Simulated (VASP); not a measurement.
# ZrTi (P4/mmm) in VASP: a series of runs, part 2 of 2

VASP 6.6.1. Earlier steps stand in the parts before.

## (3) Single point, PBEsol

INCAR

```
PREC = Accurate
ENCUT = 520
EDIFF = 1E-6
ISMEAR = 0
SIGMA = 0.1
LREAL = F
LASPH = T
NELM = 100
ALGO = Normal
ISIF = 2
LWAVE = F
LCHARG = F
GGA = PS
NBANDS = 19
```

KPOINTS

```
regular mesh
0
Gamma
  7 7 6
```

POSCAR

```
ZrTi
1.0
    3.1119350000      0.0000000000      0.0000000000
    0.0000000000      3.1119350000      0.0000000000
    0.0000000000      0.0000000000      4.1977650000
Zr Ti
1 1
Direct
    0.4839328264      0.5000000000      0.5000000000
    0.0000000000      0.0000000000      0.0000000000
```

Potentials or basis: VASP PAW PBE potentials, release 64 (Zr_sv, Ti_sv).

On the command line:

```bash
cat potpaw_PBE.64/Zr_sv/POTCAR potpaw_PBE.64/Ti_sv/POTCAR > POTCAR
mpirun -np 1 vasp_std > vasp.out
```

It took 14 s on 1 thread of Intel Xeon 6975P-C (Granite Rapids), shared host; peak memory 0.17 GiB.

It converged, with:

```
Free energy            : -17.2323 eV
Pressure               : -3.9 GPa
Largest force          : 0.126 eV/Å
Band gap on the k mesh : none (metal or under the smearing width)
```

Forces in eV/Å, atoms in the order of the input:
```
Zr   0.126  0.000  0.000
Ti  -0.126  0.000  0.000
```

Stress tensor (GPa, compression positive):
```
-3.42  0.00  0.00
 0.00 -3.48  0.00
 0.00  0.00 -4.73
```

Levels at points of the mesh, in eV from the Fermi level:
```tsv
k point	band 8	band 9	band 10	band 11	band 12	band 13	band 14	band 15	band 16	band 17
(0.00, 0.00, 0.00)	-26.03	-5.78	-2.77	-2.05	0.71	0.72	1.13	2.15	2.92	3.43
(0.00, 0.00, 0.50)	-26.04	-3.61	-3.26	-0.91	-0.53	1.06	1.53	1.53	1.96	2.32
```

Caveat: the PAW data sets were made with another functional, which shifts forces and pressure a little.

## (4) Single point, PBEsol

INCAR

```
SYSTEM = ZrTi
PREC = Accurate ; ENCUT = 520
EDIFF = 1E-7 ; ISMEAR = 0
SIGMA = 0.1 ; LREAL = .FALSE.
LASPH = .TRUE. ; NELM = 100
ALGO = Normal ; ISIF = 2
LWAVE = .FALSE. ; LCHARG = .FALSE.
GGA = PS ; NBANDS = 19
```

KPOINTS

```
Automatic mesh
0
G
  7 7 6
  0 0 0
```

POSCAR, as its differences from that of step 3:

```diff
@@ -8,3 +8,3 @@
 Direct
-    0.4839328264      0.5000000000      0.5000000000
+    0.4919664132      0.5000000000      0.5000000000
     0.0000000000      0.0000000000      0.0000000000
```

On the command line:

```bash
cat potpaw_PBE.64/Zr_sv/POTCAR potpaw_PBE.64/Ti_sv/POTCAR > POTCAR
mpirun -np 1 vasp_std > vasp.out
```

Wall time 15 s (1 thread of Intel Xeon 6975P-C (Granite Rapids), shared host); peak memory 0.18 GiB.

Results (log left out):

```
Free energy            : -17.2346 eV
Pressure               : -3.9 GPa
Largest force          : 0.063 eV/Å
Band gap on the k mesh : none (metal or under the smearing width)
```

Forces in eV/Å, atoms in the order of the input:
```
Zr   0.063  0.000  0.000
Ti  -0.063  0.000  0.000
```

Stress tensor (GPa, compression positive):
```
-3.43  0.00  0.00
 0.00 -3.45  0.00
 0.00  0.00 -4.78
```

Levels at points of the mesh, in eV from the Fermi level:
```
           k point  band 8  band 9  band 10  band 11  band 12  band 13  band 14  band 15  band 16  band 17
(0.00, 0.00, 0.00)  -26.03   -5.78    -2.77    -2.05     0.71     0.71     1.14     2.15     2.92     3.43
(0.00, 0.00, 0.50)  -26.04   -3.62    -3.27    -0.91    -0.53     1.06     1.53     1.53     1.95     2.33
```

Caveat: the PAW data sets were made with another functional, which shifts forces and pressure a little.

## (5) Single point, PBEsol

INCAR

```
SYSTEM = ZrTi
ALGO     = Normal         ! electronic algorithm
EDIFF    = 1E-7           ! SCF threshold, eV
ENCUT    = 520            ! plane-wave cutoff, eV
GGA      = PS             ! functional
ISIF     = 2              ! what is computed and relaxed
ISMEAR   = 0              ! smearing method
LASPH    = .TRUE.         ! aspherical terms in the spheres
LCHARG   = .TRUE.         ! write CHGCAR
LELF     = .TRUE.         ! ELF
LREAL    = .FALSE.        ! projectors in reciprocal space
LVHAR    = .TRUE.       
LWAVE    = .FALSE.        ! write WAVECAR
NBANDS   = 19             ! bands
NELM     = 80             ! most SCF steps
PREC     = Accurate       ! precision mode
SIGMA    = 0.1            ! smearing width, eV
```

KPOINTS

```
k-points
0
G
  7 7 6
  0 0 0
```

POSCAR, as its differences from that of step 4:

```diff
@@ -8,3 +8,3 @@
 Direct
-    0.4919664132      0.5000000000      0.5000000000
+    0.5080335868      0.5000000000      0.5000000000
     0.0000000000      0.0000000000      0.0000000000
```

On the command line:

```bash
cat potpaw_PBE.64/Zr_sv/POTCAR potpaw_PBE.64/Ti_sv/POTCAR > POTCAR
mpirun -np 1 vasp_std > vasp.out
```

It took 15 s on 1 thread of Intel Xeon 6975P-C (Granite Rapids), shared host; peak memory 0.18 GiB.

The run converged. Its results:

```yaml
Free_energy: -17.2346 eV
Pressure: -3.9 GPa
Largest_force: 0.063 eV/Å
Band_gap_on_the_k_mesh: none (metal or under the smearing width)
```

Forces in eV/Å, atoms in the order of the input:
```
Zr  -0.063  0.000  0.000
Ti   0.063  0.000  0.000
```

Stress tensor (GPa, compression positive):
```
-3.43  0.00  0.00
 0.00 -3.45  0.00
 0.00  0.00 -4.78
```

Levels at points of the mesh, in eV from the Fermi level:
```csv
k point,band 9,band 10,band 11,band 12,band 13,band 14,band 15,band 16
"(0.00, 0.00, 0.00)",-5.78,-2.77,-2.05,0.71,0.71,1.14,2.15,2.92
"(0.00, 0.00, 0.50)",-3.62,-3.27,-0.91,-0.53,1.06,1.53,1.53,1.95
```

Caveat: the PAW data sets were made with another functional, which shifts forces and pressure a little.

## (6) Single point, PBEsol

INCAR

```
PREC = Accurate
ENCUT = 520
EDIFF = 1E-6
ISMEAR = 0
SIGMA = 0.1
LREAL = F
LASPH = T
NELM = 80
ALGO = Normal
ISIF = 2
LWAVE = F
LCHARG = F
GGA = PS
NBANDS = 19
```

KPOINTS

```
regular mesh
0
Gamma
  7 7 6
```

POSCAR, as its differences from that of step 5:

```diff
@@ -8,3 +8,3 @@
 Direct
-    0.5080335868      0.5000000000      0.5000000000
+    0.5160671736      0.5000000000      0.5000000000
     0.0000000000      0.0000000000      0.0000000000
```

Potentials or basis: VASP PAW PBE potentials, release 64 (Zr_sv, Ti_sv).

On the command line:

```bash
cat potpaw_PBE.64/Zr_sv/POTCAR potpaw_PBE.64/Ti_sv/POTCAR > POTCAR
mpirun -np 1 vasp_std > vasp.out
```

It took 14 s on 1 thread of Intel Xeon 6975P-C (Granite Rapids), shared host; peak memory 0.18 GiB.

It converged, with:

- Free energy: -17.2323 eV
- Pressure: -3.9 GPa
- Largest force: 0.126 eV/Å
- Band gap on the k mesh: none (metal or under the smearing width)

Forces in eV/Å, atoms in the order of the input:
```
Zr  -0.126  0.000  0.000
Ti   0.126  0.000  0.000
```

Stress tensor (GPa, compression positive):
```
-3.42  0.00  0.00
 0.00 -3.48  0.00
 0.00  0.00 -4.73
```

Levels at points of the mesh, in eV from the Fermi level:
| k point | band 10 | band 11 | band 12 | band 13 | band 14 | band 15 |
| --- | --- | --- | --- | --- | --- | --- |
| (0.00, 0.00, 0.00) | -2.77 | -2.05 | 0.71 | 0.72 | 1.13 | 2.15 |
| (0.00, 0.00, 0.50) | -3.26 | -0.91 | -0.53 | 1.06 | 1.53 | 1.53 |

Caveat: the PAW data sets were made with another functional, which shifts forces and pressure a little.
